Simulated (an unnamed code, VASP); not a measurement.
# Cross-check of VN between VASP and the unnamed code

Aim: how closely do two programs agree when they are given the same cell, functional and k mesh?

Main program and level: unnamed code; plane waves, with VASP 6.6.1 beside it; single point at PBEsol.

## Step 1: Set-up

It takes space group Fm-3m (No. 225, cubic). Conventional cell: a = 4.133 Å, b = 4.133 Å, c = 4.133 Å, α = 90.00°, β = 90.00°, γ = 90.00°. V has 6 N at 2.07 Å nearest. Nearest to N lie 6 V at 2.07 Å. Farther neighbours and most contacts between anions are not listed.

Structure file:

```cif
data_structure
_symmetry_space_group_name_H-M 'P 1'
_symmetry_Int_Tables_number 1
_cell_length_a 2.9223
_cell_length_b 2.9223
_cell_length_c 2.9223
_cell_angle_alpha 60.000
_cell_angle_beta 60.000
_cell_angle_gamma 60.000
_cell_volume 17.65
loop_
_atom_site_label
_atom_site_type_symbol
_atom_site_fract_x
_atom_site_fract_y
_atom_site_fract_z
_atom_site_occupancy
V1 V 0.50000 0.50000 0.50000 1
N2 N 0.00000 0.00000 0.00000 1
```

## Step 2: unnamed code: single point, PBEsol

The unnamed code runs on its default PAW (the set named soft_2) files.

A single point gives forces, pressure and levels at one fixed geometry, so differences don't come from the geometry; what else differs is listed under the comparison.

File input.yaml:

```yaml
crystal:
  lattice:
    - [0.0, 2.0664, 2.0664]
    - [2.0664, 0.0, 2.0664]
    - [2.0664, 2.0664, 0.0]
  atoms:
    - { symbol: V, position: [0.5, 0.5, 0.5], spin: 2.0 }
    - { symbol: "N", position: [0.0, 0.0, 0.0] }
hamiltonian:
  xc: pbesol
  pseudopotentials: { kind: paw }
magnetization:
  spin_polarized: true
kpoints:
  mp_grid: { grid: [8, 8, 8] }
scf:
  occupations: { method: gaussian, width: 0.05 }
  n_extra_bands: 7
output:
  forces: true
  stress: true
  eigenvalues: true
```

Run with:

```bash
$ dft run input.yaml --threads 2 --pin off --max-ram 4608MiB --backend cpu --events-out ev --progress --plain --runs-dir out
```

Numbers of over 12 decimals in the logs are rounded to 6 here.

What it wrote:

```text
scf.n_extra_bands = 7 over 9 filled bands (N_el = 18.0): the run solves 16 bands
Engine: dft, aarch64-unknown-linux-gnu
Pseudopotentials: kind: paw
Pseudopotential: V, paw, valence charge 13, recommended cutoff 420 eV (normal), V.paw
Pseudopotential: N, paw, valence charge 5, recommended cutoff 420 eV (normal), N.paw
Functional definition: PBEsol
  exchange = pbesol_x
  correlation = pbesol_c
Crystal: 2 atoms, lattice volume = 17.647 Å³
Basis set: ecut = 420 eV, 331 PW (Γ), exchange–correlation on 40×40×40 points (8 copies of the dense FFT grid, shifted against one another)
Bands: 16, of which v1, the nominal top of the filled ones, is band 9 counted from 1 (8 counted from 0)
Symmetry: 48 space group operations
Space group: Fm-3m (ITA 225), of the structure as read, at distance tolerance 2.6e-5 Å
Magnetic group: BNS 225.116 (UNI 1618), of the structure as read, at distance tolerance 2.6e-5 Å
k-points: 29 of 512
Non-local potential: V, projectors of the file, l = 0: 3, l = 1: 2, l = 2: 3, l = 3: 1
Non-local potential: N, projectors of the file, l = 0: 2, l = 1: 2, l = 2: 1
PAW form: soft (Blöchl's): semilocal exchange-correlation on the pseudo side does not see the compensation charge
PAW frozen core: V, regenerated for the run's functional, and the local potential with it (the file was generated under x = pbe(κ = 0.804, μ = 0.219515), c = pbe(β = 0.066725))
PAW frozen core: N, regenerated for the run's functional, and the local potential with it (the file was generated under x = pbe(κ = 0.804, μ = 0.219515), c = pbe(β = 0.066725))
PAW one-centre angular grid: V, 590 points (default); XC on 64 Gauss nodes
PAW one-centre angular grid: N, 110 points (default); XC on 64 Gauss nodes
Initial density: superposition of atomic densities (chi_scale 0.1, normalization cell, long waves kept (reshape's long-wave potential 0.00 eV rms))
Starting moments: Σ|m| = 2 μB on 1 of 2 sites
Initial wavefunctions: pseudopotential atomic-orbital guess
Functional: x = pbesol(κ = 0.804, μ = 0.123457), c = pbesol(β = 0.046)
SCF iter   1: F=—  HF=-3267.039999 eV  |F-HF|=—  |Δ(HF+E_count)|=         —  Δρ=1.44e-1 (↑1.44e-1 ↓8.02e-2)  dr2=1.97e0  dr2_m=1.80e0  M=0.363 μB ∫|m|=0.390 μB  β_m=0.30  ethr=3.10e-3  ⟨swp⟩=4.4  Hψ=4079  notcnv=0
Mixer restart at iter 1: flushing history
preconditioner: auto → none  [insulator: Δε(μ)=0.052 eV  Ē_g=13.855 eV  σ=0.050 eV  W_gap=0.53  n_scr=8 (ndim 8)  ℏωp=28.0 eV  f_vac=0.000  D(μ)=1.10/eV (n_scr^D=14)  ε∞_Penn≈5.1]
SCF iter   2: F=—  HF=-3265.706065 eV  |F-HF|=—  |Δ(HF+E_count)|=    1.33e0  Δρ=7.99e-2 (↑6.62e-2 ↓7.99e-2)  dr2=1.25e-1  dr2_m=8.05e-1  M=0.391 μB ∫|m|=0.417 μB  β_m=0.37  ethr=3.10e-3  ⟨swp⟩=2.8  Hψ=2073  notcnv=0  defer=130
SCF iter   3: F=—  HF=-3265.895186 eV  |F-HF|=—  |Δ(HF+E_count)|=   1.89e-1  Δρ=4.83e-2 (↑4.48e-2 ↓4.83e-2)  dr2=1.67e-2  dr2_m=3.41e-1  M=0.342 μB ∫|m|=0.365 μB  β_m=0.64  ethr=6.95e-4  ⟨swp⟩=2.5  Hψ=1673  notcnv=0  defer=127
SCF iter   4: F=—  HF=-3266.058676 eV  |F-HF|=—  |Δ(HF+E_count)|=   1.63e-1  Δρ=8.20e-3 (↑6.43e-3 ↓8.20e-3)  dr2=4.88e-3  dr2_m=7.71e-3  M=0.192 μB ∫|m|=0.198 μB  β_m=0.78  ethr=9.28e-5  ⟨swp⟩=2.3  Hψ=1793  notcnv=0  defer=127
SCF iter   5: F=—  HF=-3266.057453 eV  |F-HF|=—  |Δ(HF+E_count)|=   1.22e-3  Δρ=2.45e-3 (↑2.45e-3 ↓1.60e-3)  dr2=2.42e-3  dr2_m=6.80e-5  M=0.158 μB ∫|m|=0.158 μB  β_m=0.76  ethr=2.71e-5  ⟨swp⟩=2.1  Hψ=1627  notcnv=0  defer=129
SCF iter   6: F=—  HF=-3266.058010 eV  |F-HF|=—  |Δ(HF+E_count)|=   5.57e-4  Δρ=9.48e-4 (↑9.48e-4 ↓8.94e-4)  dr2=5.70e-4  dr2_m=1.33e-5  M=0.157 μB ∫|m|=0.157 μB  β_m=0.81  ethr=1.35e-5  ⟨swp⟩=1.7  Hψ=1065  notcnv=0  defer=128
SCF iter   7: F=—  HF=-3266.058146 eV  |F-HF|=—  |Δ(HF+E_count)|=   1.36e-4  Δρ=3.32e-4 (↑3.01e-4 ↓3.32e-4)  dr2=3.23e-7  dr2_m=1.61e-5  M=0.159 μB ∫|m|=0.159 μB  β_m=0.90  ethr=3.17e-6  ⟨swp⟩=2.4  Hψ=1308  notcnv=0  defer=127
SCF iter   8: F=—  HF=-3266.058139 eV  |F-HF|=—  |Δ(HF+E_count)|=   6.50e-6  Δρ=2.49e-5 (↑2.43e-5 ↓2.49e-5)  dr2=2.49e-7  dr2_m=4.77e-8  M=0.157 μB ∫|m|=0.157 μB  β_m=0.95  ethr=1.79e-9  ⟨swp⟩=2.0  Hψ=1506  notcnv=0  defer=128
SCF iter   9: F=—  HF=-3266.058140 eV  |F-HF|=—  |Δ(HF+E_count)|=   4.44e-8  Δρ=5.75e-6 (↑3.46e-6 ↓5.75e-6)  dr2=6.71e-9  dr2_m=2.09e-9  M=0.157 μB ∫|m|=0.157 μB  β_m=0.98  ethr=1.38e-9  ⟨swp⟩=2.6  Hψ=1328  notcnv=0  defer=128
SCF iter  10: F=—  HF=-3266.058140 eV  |F-HF|=—  |Δ(HF+E_count)|=  3.13e-10  Δρ=1.47e-6 (↑9.06e-7 ↓1.47e-6)  dr2=9.38e-10  dr2_m=4.25e-11  M=0.157 μB ∫|m|=0.157 μB  β_m=0.99  ethr=3.73e-11  ⟨swp⟩=1.9  Hψ=1093  notcnv=0  defer=128
SCF iter  11: F=-3266.058140 eV  HF=-3266.058140 eV  |F-HF|=1.36e-12  |Δ(HF+E_count)|=  1.37e-10  Δρ=8.92e-8 (↑4.24e-8 ↓8.92e-8)  dr2=2.26e-12  dr2_m=3.02e-13  M=0.157 μB ∫|m|=0.157 μB  ethr=5.21e-12  ⟨swp⟩=4.3  Hψ=3260  notcnv=0
SCF 1 converged in 11 iterations: F = -3266.058140 eV  dr2 = 2.26e-12
  greatest PAW one-centre occupation: 1.000 electrons in one spin orbital (limit 2), on the V atom at site 0 (counted from 0), in its partial waves of l = 0
SCF converged after 11 iterations
Magnetization: 0.1572 μB (9.0786 up, 8.9214 down)
Absolute magnetization: 0.1572 μB (∫|ρ↑−ρ↓|, with the PAW one-centre terms)
Spin contamination: 0.0001 ħ² per cell (⟨S²⟩ above its minimum at these occupations)
Per-site moments (μB) at R_I (Å): [(0.120151, 0.85239), (0.00565082, 0.85239)]
Free energy (F): -3266.058140 eV
Harris-Foulkes:  -3266.058140 eV  (|F-HF|=1.36e-12)
Internal energy: -3266.054722 eV  (E = F + TS)
E sigma→0 (E₀):  -3266.056431 eV
Entropy (-TS):   -0.003418 eV (-1.709 meV/atom)
Fermi energy:    18.194291 eV
--- Per-component energies (eV) ---
  E_band       = -106.918087
  E_kinetic    = 468.075228
  E_local      = -962.270803  (includes V_loc(G=0)·N_el)
  E_nonlocal   = -0.044629
  E_hartree    = 422.307530
  E_xc         = -189.932626
  E_vxc        = -242.168328  (∫ρ·V_xc dr)
  E_paw        = -1208.020620  (= ΣΔE_a)
  E_vpaw       = -215.124918  (= ΣTr[D̂ρ^β])
  E_aug_tail   = 0.000339  (compensation charges beyond the density's cutoff)
  E_ewald      = -1796.346919
  E_core_change = 0.177778  (= ΣΔE_core)
  E_smearing   = -0.003418  (= −TS)
  E_closure    = -0.000000  (closes the sum)
  Σ components = -3266.058140   (vs F -3266.058140, Δ=0.00e0)
--- Forces (eV/Å), atoms counted from 1 ---
  atom   1  V      0.00000000     0.00000000     0.00000000
  atom   2  N     -0.00000000     0.00000000     0.00000000
  max |Σ_I F_I| component: 5.76e-29 eV/Å
--- Stress (GPa, compression-positive) ---
      -13.626476      -0.000000       0.000000
       -0.000000     -13.626476       0.000000
        0.000000       0.000000     -13.626476
  P = ⅓ Tr σ = -13.6265 GPa (-136.265 kbar)
--- Band table (eV; the first three rows and the last of 58) ---
  k-point 0 ↑: bands = [... 5 lower, 15.9627, 15.9627, 15.9627, 16.5639, 16.5639, 16.5639, 17.6263, 17.6263, ... 3 higher]
  k-point 1 ↑: bands = [... 5 lower, 14.3232, 14.6888, 14.6888, 16.9214, 16.9214, 17.3815, 19.0104, 19.0104, ... 3 higher]
  k-point 2 ↑: bands = [... 5 lower, 12.0519, 13.2921, 13.2921, 17.5923, 17.5923, 18.1083, 20.9494, 20.9494, ... 3 higher]
  k-point 28 ↓: bands = [... 5 lower, 11.9654, 11.9654, 12.2357, 18.3608, 18.3608, 19.4722, 20.3472, 21.0448, ... 3 higher]
```

Wall time 1.8 s (2 threads of Arm Neoverse V1, shared host); peak memory 0.28 GiB.

In the SCF lines HF is the Harris–Foulkes energy and dr2 the Hartree energy of the density residual, in eV; the loop may stop once dr2 is under the threshold and the program's other checks hold. Hψ counts applications of the Hamiltonian.

The run ends at a pressure of -13.63 GPa.

## Step 3: VASP: single point, PBEsol

The same cell, functional, mesh and smearing now go to VASP, with its own data sets and cutoff.

Lines of VASP's logs that name or quote its potential files are left out.

File INCAR:

```
SYSTEM = VN
PREC = Accurate
ENCUT = 520
EDIFF = 1E-05
NELM = 100
ISMEAR = 0
SIGMA = 0.05
LREAL = .FALSE.
ALGO = Normal
GGA = PS
NBANDS = 18
ISPIN = 2
MAGMOM = 2 0
LASPH = .TRUE.
LMAXMIX = 4
LORBIT = 11
LWAVE = .FALSE.
LCHARG = .FALSE.
KPAR = 4
```

File POSCAR:

```
VN
1.0
    0.0000000000      2.0664000000      2.0664000000
    2.0664000000      0.0000000000      2.0664000000
    2.0664000000      2.0664000000      0.0000000000
V N
1 1
Direct
    0.5000000000      0.5000000000      0.5000000000
    0.0000000000      0.0000000000      0.0000000000
```

File KPOINTS:

```
Automatic mesh
0
Gamma
8 8 8
0 0 0
```

Potentials, in the order of the species: V_sv and N (PBE family, release 64).

Run with:

```bash
$ mpirun -np 4 vasp_std
```

What it wrote:

```text
[banner, memory and clock lines left out]
running    4 mpi-ranks, on    1 nodes
 distrk:  each k-point on    1 cores,    4 groups
 distr:  one band on    1 cores,    1 groups

 POSCAR found type information on POSCAR V N
 POSCAR found :  2 types and       2 ions
|                                                                             |
|               ----> ADVICE to this user running VASP <----                  |
|                                                                             |
|     You enforced a specific xc type in the INCAR file but a different       |
|     [... a line on the potential file left out ...]
|     I HOPE YOU KNOW WHAT YOU ARE DOING!                                     |
|                                                                             |

 LDA part: xc-table for (Slater+PW92), standard interpolation
 POSCAR, INCAR and KPOINTS ok, starting setup
 FFT: planning ... GRIDC
 FFT: planning ... GRID_SOFT
 FFT: planning ... GRID
 WAVECAR not read
 entering main loop
       N       E                     dE             d eps       ncg     rms          rms(c)
DAV:   1     0.161064381158E+03    0.16106E+03   -0.10642E+04  2088   0.117E+03
DAV:   2    -0.197349688515E+02   -0.18080E+03   -0.17283E+03  2210   0.354E+02
DAV:   3    -0.251851678963E+02   -0.54502E+01   -0.53956E+01  2210   0.661E+01
DAV:   4    -0.252161113148E+02   -0.30943E-01   -0.30937E-01  2222   0.538E+00
DAV:   5    -0.252163015772E+02   -0.19026E-03   -0.19026E-03  2196   0.407E-01    0.313E+01
DAV:   6    -0.215338625700E+02    0.36824E+01   -0.16244E+01  2540   0.518E+01    0.964E+00
DAV:   7    -0.206863750432E+02    0.84749E+00   -0.54364E+00  2184   0.253E+01    0.977E+00
DAV:   8    -0.205394234304E+02    0.14695E+00   -0.61343E-01  2112   0.949E+00    0.159E+00
DAV:   9    -0.205327894776E+02    0.66340E-02   -0.35166E-02  2172   0.201E+00    0.730E-01
DAV:  10    -0.205310899086E+02    0.16996E-02   -0.45951E-03  2248   0.753E-01    0.361E-01
DAV:  11    -0.205304343044E+02    0.65560E-03   -0.11740E-03  2136   0.429E-01    0.151E-01
DAV:  12    -0.205303775574E+02    0.56747E-04   -0.23850E-04  2150   0.172E-01    0.451E-02
DAV:  13    -0.205303791401E+02   -0.15827E-05   -0.14871E-05  1800   0.380E-02
   1 F= -.20530379E+02 E0= -.20528672E+02  d E =-.341401E-02  mag=     0.1545
```

From OUTCAR (step 3):

```text
ion  position               nearest neighbor table
   1  0.500  0.500  0.500-   2 2.07   2 2.07   2 2.07   2 2.07   2 2.07   2 2.07
   2  0.000  0.000  0.000-   1 2.07   1 2.07   1 2.07   1 2.07   1 2.07   1 2.07

  LATTYP: Found a face centered cubic cell.
 ALAT       =     4.1328000000

 Subroutine GETGRP returns: Found 48 space group operations
 (whereof 48 operations were pure point group operations)

The static configuration has the point symmetry O_h .

 Found     29 irreducible k-points:

   k-points           NKPTS =     29   k-points in BZ     NKDIM =     29   number of bands    NBANDS=     18

   dimension x,y,z NGX =    24 NGY =   24 NGZ =   24
   dimension x,y,z NGXF=    48 NGYF=   48 NGZF=   48

   ENCUT  =  520.0 eV  38.22 Ry    6.18 a.u.   5.43  5.43  5.43*2*pi/ulx,y,z

   NELECT =      18.0000    total number of electrons

 k-points in reciprocal lattice and weights: Automatic mesh
   0.00000000  0.00000000  0.00000000       0.002
   0.12500000  0.00000000  0.00000000       0.016
   0.25000000  0.00000000  0.00000000       0.016
   0.37500000  0.00000000  0.00000000       0.016
   0.50000000  0.00000000  0.00000000       0.008
   0.12500000  0.12500000  0.00000000       0.012
   0.25000000  0.12500000  0.00000000       0.047
   0.37500000  0.12500000  0.00000000       0.047
   0.50000000  0.12500000  0.00000000       0.047
[...]
-0.37500000  0.50000000  0.12500000       0.023
  -0.25000000  0.50000000  0.25000000       0.012

 average (electrostatic) potential at core
       1 -69.6940       2 -58.2489

 E-fermi :  11.7388

 spin component 1
 k-point     1 :       0.0000    0.0000    0.0000
  band No.  band energies     occupation
    ...
      9      10.1115      1.00000
     10      10.1115      1.00000
     11      10.1115      1.00000
     12      11.1675      1.00000
     13      11.1675      1.00000
     14      17.5379      0.00000
     15      25.5576      0.00000
     16      31.3920      0.00000
     17      31.3920      0.00000
     18      31.3920      0.00000

 k-point     2 :       0.1250    0.0000    0.0000
  band No.  band energies     occupation
    ...
      7       8.2414      1.00000
      8       8.2414      1.00000
      9      10.4679      1.00000
     10      10.4679      1.00000
     11      10.9279      1.00000
     12      12.5522      0.00000
     13      12.5522      0.00000
     14      18.2902      0.00000
     15      25.3790      0.00000
     16      30.9594      0.00000
    ...

 k-point     3 :       0.2500    0.0000    0.0000
  band No.  band energies     occupation
    ...
      7       6.8496      1.00000
      8       6.8496      1.00000
      9      11.1374      1.00000
     10      11.1374      1.00000
     11      11.6539      0.99187
     12      14.4917      0.00000
     13      14.4917      0.00000
     14      19.3403      0.00000
     15      24.6294      0.00000
     16      29.2337      0.00000
    ...

 k-point     4 :       0.3750    0.0000    0.0000
  band No.  band energies     occupation
    ...
      4     -27.3208      1.00000
      5      -3.9705      1.00000
      6       3.6590      1.00000
      7       5.9485      1.00000
      8       5.9485      1.00000
      9      11.8859      0.00002
     10      11.8859      0.00002
     11      12.5268      0.00000
     12      16.0281      0.00000
     13      16.0281      0.00000
    ...

 k-point     5 :       0.5000    0.0000    0.0000
  band No.  band energies     occupation
    ...
      4     -27.3276      1.00000
      5      -3.4283      1.00000
      6       2.8119      1.00000
      7       5.6392      1.00000
      8       5.6392      1.00000
      9      12.2294      0.00000
     10      12.2294      0.00000
     11      13.1063      0.00000
     12      16.6410      0.00000
     13      16.6410      0.00000
    ...

 k-point     6 :       0.1250    0.1250    0.0000
  band No.  band energies     occupation
    ...
      8       8.5690      1.00000
      9       9.7133      1.00000
     10      11.3014      1.00000
     11      11.4079      1.00000
     12      11.4079      1.00000
     13      13.1652      0.00000
     14      18.6695      0.00000
     15      25.5198      0.00000
     16      30.3972      0.00000
     17      30.3972      0.00000
    ...

  Total       -1.4283355     -1.4283355     -1.4283355      0.0000000     -0.0000000      0.0000000
  in kB     -129.6784000   -129.6784000   -129.6784000      0.0000000     -0.0000000      0.0000000
  external PRESSURE =    -129.6784000 kB  Pullay stress =       0.0000000 kB

  energy-cutoff  :      520.00
  volume of cell :       17.65
      direct lattice vectors                 reciprocal lattice vectors
     0.000000000  2.066400000  2.066400000    -0.241966705  0.241966705  0.241966705
     2.066400000  0.000000000  2.066400000     0.241966705 -0.241966705  0.241966705
     2.066400000  2.066400000  0.000000000     0.241966705  0.241966705 -0.241966705

 POSITION                                       TOTAL-FORCE (eV/Angst)
 -----------------------------------------------------------------------------------
      2.06640      2.06640      2.06640        -0.000000     -0.000000     -0.000000
      0.00000      0.00000      0.00000         0.000000      0.000000      0.000000
 -----------------------------------------------------------------------------------
    total drift:                                0.000000     -0.000000      0.000000

  FREE ENERGIE OF THE ION-ELECTRON SYSTEM (eV)
  ---------------------------------------------------
  free  energy   TOTEN  =       -20.5303791401 eV

  energy  without entropy=      -20.5269651285  energy(sigma->0) =      -20.52867213

 total charge
# of ion       s       p       d       tot
------------------------------------------
    1        2.239   6.278   3.148  11.665
    2        1.236   2.493   0.000   3.729
--------------------------------------------------
tot          3.475   8.771   3.148  15.394

 magnetization (x)
# of ion       s       p       d       tot
------------------------------------------
    1        0.001   0.001   0.138   0.140
    2        0.001   0.003   0.000   0.004
--------------------------------------------------
tot          0.002   0.004   0.138   0.143

[... 6 further parts left out ...]
```

The run ends at a pressure of -12.97 GPa.

## Step 4: Differences

Known differences besides the PAW data sets themselves: the cutoff is 420 eV in the unnamed code and 520 eV in VASP; the unnamed code makes its cores anew for this functional, VASP keeps those of its PBE data sets; site moments are counted in spheres of each program's own size. Total energies have different zeros and are not compared.

Both answers:

```
         quantity  unnamed   VASP  difference
   pressure (GPa)  -13.63  -12.97       -0.66
total moment (μB)    0.16    0.15        0.00
moment on V1 (μB)    0.12    0.14       -0.02
```

The unnamed code's pressure holds a Pulay correction of 0.57 GPa; VASP's holds none.

## Step 5: What came out

| Item | Value |
| --- | --- |
| difference in moment on V1 (single point, PBEsol) | -0.020 μB |
| difference in pressure (single point, PBEsol) | -0.66 GPa |

In words: The difference in pressure is -0.66 GPa (single point, PBEsol), within the 1 GPa picked in this series as the mark of a large difference. How closely two codes agree says nothing of how well the functional describes the real material.

[Lines on the potential files, build, host, timing and source positions are cut from VASP's logs without a mark.]

[Logs are printed without paths, hosts, clocks, repeated set-up lines and the standing remarks that a program may print on its own settings, such as how far it seeks lower states.]

[Hosts, paths, dates, database ids (printed as entryN), source tags and the programs' standing remarks are cut or masked in the printed files.]
